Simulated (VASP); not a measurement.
# BaZn (Pm-3m) in VASP: settings compared, part 2 of 2

VASP 6.6.1. The steps go on from the part before.

## (3) Single point, RPBE

Input file INCAR:

```
SYSTEM = BaZn
  ALGO = Fast
  EDIFF = 1E-6
  ENCUT = 520
  GGA = RP
  ISIF = 2
  ISMEAR = -1
  LASPH = .TRUE.
  LCHARG = .TRUE.
  LELF = .TRUE.
  LREAL = .FALSE.
  LVHAR = .TRUE.
  LWAVE = .FALSE.
  NBANDS = 18
  NELM = 80
  PREC = Accurate
  SIGMA = 0.05
```

Input file KPOINTS:

```
k-points
0
G
  6 6 6
  0 0 0
```

Input file POSCAR:

```
BaZn
1.0
    4.0785000000      0.0000000000      0.0000000000
    0.0000000000      4.0785000000      0.0000000000
    0.0000000000      0.0000000000      4.0785000000
Ba Zn
1 1
Direct
    0.0000000000      0.0000000000      0.0000000000
    0.5000000000      0.5000000000      0.5000000000
```

Potentials or basis: VASP PAW PBE potentials, release 64 (Ba_sv, Zn).

On the command line:

```bash
> cat potpaw_PBE.64/Ba_sv/POTCAR potpaw_PBE.64/Zn/POTCAR > POTCAR
> mpirun -np 1 vasp_std > vasp.out
```

OUTCAR:

```text
SYSTEM = BaZn
   EDIFF = 1E-6
   ENCUT = 520
   GGA = RP
   ISIF = 2
   ISMEAR = -1
   LASPH = .TRUE.
   LREAL = .FALSE.
   NELM = 80
   PREC = Accurate

 ion  position               nearest neighbor table
   1  0.000  0.000  0.000-   2 3.53   2 3.53   2 3.53   2 3.53   2 3.53   2 3.53   2 3.53   2 3.53

   2  0.500  0.500  0.500-   1 3.53   1 3.53   1 3.53   1 3.53   1 3.53   1 3.53   1 3.53   1 3.53

  LATTYP: Found a simple cubic cell.
 ALAT       =     4.0785000000

  Lattice vectors:

 A1 = (   4.0785000000,   0.0000000000,   0.0000000000)
 A2 = (   0.0000000000,   4.0785000000,   0.0000000000)
 A3 = (   0.0000000000,   0.0000000000,   4.0785000000)

Analysis of symmetry for initial positions (statically):
=====================================================================
 Subroutine PRICEL returns:
 Original cell was already a primitive cell.

 Routine SETGRP: Setting up the symmetry group for a
 simple cubic supercell.

 Subroutine GETGRP returns: Found 48 space group operations
 (whereof 48 operations were pure point group operations)
 out of a pool of 48 trial point group operations.
[... 155 lines left out ...]
  free energy    TOTEN  =        -2.75840754 eV

  energy without entropy =       -2.74884662  energy(sigma->0) =       -2.75362708

 E-fermi :   2.3023     XC(G=0):  -8.7531

 val. band max:        2.0565767790   @ k =   0.3333   0.3333   0.1667
 cond. band min:       2.3350781152   @ k =   0.5000   0.5000   0.1667
 fundamental gap:      0.2785013362
 Fermi energy:         2.3023176086

 k-point     1 :       0.0000    0.0000    0.0000
  band No.  band energies     occupation
      1     -26.0453      2.00000
      2     -11.0339      2.00000
      3     -11.0339      2.00000
      4     -11.0339      2.00000
      5      -4.7131      2.00000
      6      -4.7131      2.00000
[... 397 lines left out ...]
      5      -4.6469      2.00000
      6      -4.6469      2.00000
[... 10 lines left out ...]
     17       8.9894      0.00000
     18       8.9899      0.00000

------------------------ aborting loop because EDIFF is reached ----------------------------------------

  FORCE on cell =-STRESS in cart. coord.  units (eV):
  Direction    XX          YY          ZZ          XY          YZ          ZX
  --------------------------------------------------------------------------------------
  -------------------------------------------------------------------------------------
  Total        0.9041979      0.9041979      0.9041979      0.0000000      0.0000000     -0.0000000
  in kB       21.3536765     21.3536765     21.3536765      0.0000000      0.0000000     -0.0000000
  external PRESSURE =      21.3536765 kB  Pullay stress =       0.0000000 kB

 VOLUME and BASIS-vectors are now :
 -----------------------------------------------------------------------------
  energy-cutoff  :      520.00
  volume of cell :       67.84
      direct lattice vectors                 reciprocal lattice vectors
     4.078500000  0.000000000  0.000000000     0.245188182  0.000000000  0.000000000
     0.000000000  4.078500000  0.000000000     0.000000000  0.245188182  0.000000000
     0.000000000  0.000000000  4.078500000     0.000000000  0.000000000  0.245188182

 POSITION                                       TOTAL-FORCE (eV/Angst)
 -----------------------------------------------------------------------------------
      0.00000      0.00000      0.00000         0.000000      0.000000      0.000000
      2.03925      2.03925      2.03925         0.000000      0.000000      0.000000
 -----------------------------------------------------------------------------------
    total drift:                                0.000000      0.000000      0.000000

  FREE ENERGIE OF THE ION-ELECTRON SYSTEM (eV)
  ---------------------------------------------------
  free  energy   TOTEN  =        -2.7584075414 eV

  energy  without entropy=       -2.7488466188  energy(sigma->0) =       -2.75362708
```

Wall time 38 s (1 thread of AMD EPYC 7R43 (Zen 3), shared host); peak memory 0.13 GiB.

What came out:

```yaml
Free_energy: -2.7584 eV
Pressure: 2.1 GPa
Band_gap_on_the_k_mesh: none (metal or under the smearing width)
```

Levels at points of the mesh, in eV from the Fermi level:
```tsv
k point	band 9	band 10	band 11	band 12	band 13	band 14
(0.00, 0.00, 0.00)	-6.95	-5.32	0.55	0.55	3.87	3.87
(0.50, 0.00, 0.00)	-6.93	-3.27	-1.86	1.16	1.67	1.67
(0.50, 0.50, 0.00)	-6.89	-3.72	0.76	0.76	1.02	3.22
(0.50, 0.50, 0.50)	-6.89	-1.80	-1.23	-1.23	-1.23	5.89
```

Caveat: the PAW data sets were made with another functional, which shifts forces and pressure a little. The run has no spin-orbit coupling, so splittings on Ba are missing.

## (4) Single point, LDA

Input file INCAR:

```
  PREC = Accurate
  ENCUT = 520
  EDIFF = 1E-6
  ISMEAR = -1
  SIGMA = 0.05
  LREAL = False
  LASPH = True
  NELM = 100
  ALGO = Fast
  ISIF = 2
  LWAVE = False
  LCHARG = False
  GGA = CA
  NBANDS = 18
```

Input file KPOINTS:

```
Automatic mesh
0
Gamma
  6 6 6
```

POSCAR is that of step 3.

Potentials or basis: VASP PAW LDA potentials, release 64 (Ba_sv, Zn).

On the command line:

```bash
> cat potpaw_LDA.64/Ba_sv/POTCAR potpaw_LDA.64/Zn/POTCAR > POTCAR
> mpirun -np 1 vasp_std > vasp.out
```

Run time: 24 s. Hardware: 1 thread of AMD EPYC 7R43 (Zen 3), shared host; peak memory 0.12 GiB.

Results (log left out):

```
Free energy            : -4.3400 eV
Pressure               : -2.1 GPa
Band gap on the k mesh : none (metal or under the smearing width)
```

Levels at points of the mesh, in eV from the Fermi level:
| k point | band 8 | band 9 | band 10 | band 11 | band 12 | band 13 | band 14 | band 15 |
| --- | --- | --- | --- | --- | --- | --- | --- | --- |
| (0.00, 0.00, 0.00) | -7.06 | -7.06 | -5.38 | 0.47 | 0.47 | 3.81 | 3.81 | 3.81 |
| (0.50, 0.00, 0.00) | -7.05 | -7.04 | -3.33 | -1.91 | 1.04 | 1.61 | 1.61 | 5.17 |
| (0.50, 0.50, 0.00) | -7.09 | -7.00 | -3.80 | 0.79 | 0.79 | 0.91 | 3.19 | 3.19 |
| (0.50, 0.50, 0.50) | -7.00 | -7.00 | -1.95 | -1.24 | -1.24 | -1.24 | 5.85 | 5.85 |

The run has no spin-orbit coupling, so splittings on Ba are missing.

## (5) Overview

| level | potentials or basis | gap on the mesh (eV) | pressure (GPa) |
| --- | --- | --- | --- |
| revPBE | VASP PAW PBE potentials, release 64 (Ba_sv, Zn) | none | 1.8 |
| RPBE | VASP PAW PBE potentials, release 64 (Ba_sv, Zn) | none | 2.1 |
| LDA | VASP PAW LDA potentials, release 64 (Ba_sv, Zn) | none | -2.1 |

Alike in all rows: task single point; no spin polarisation; cell as given; k mesh 6 × 6 × 6; cutoff (eV) 520; smearing fermi-dirac 0.05 eV.

Caveats: the PAW data sets were made with another functional, which shifts forces and pressure a little (some runs).

Absolute energies hang on the potentials; compare differences alone.
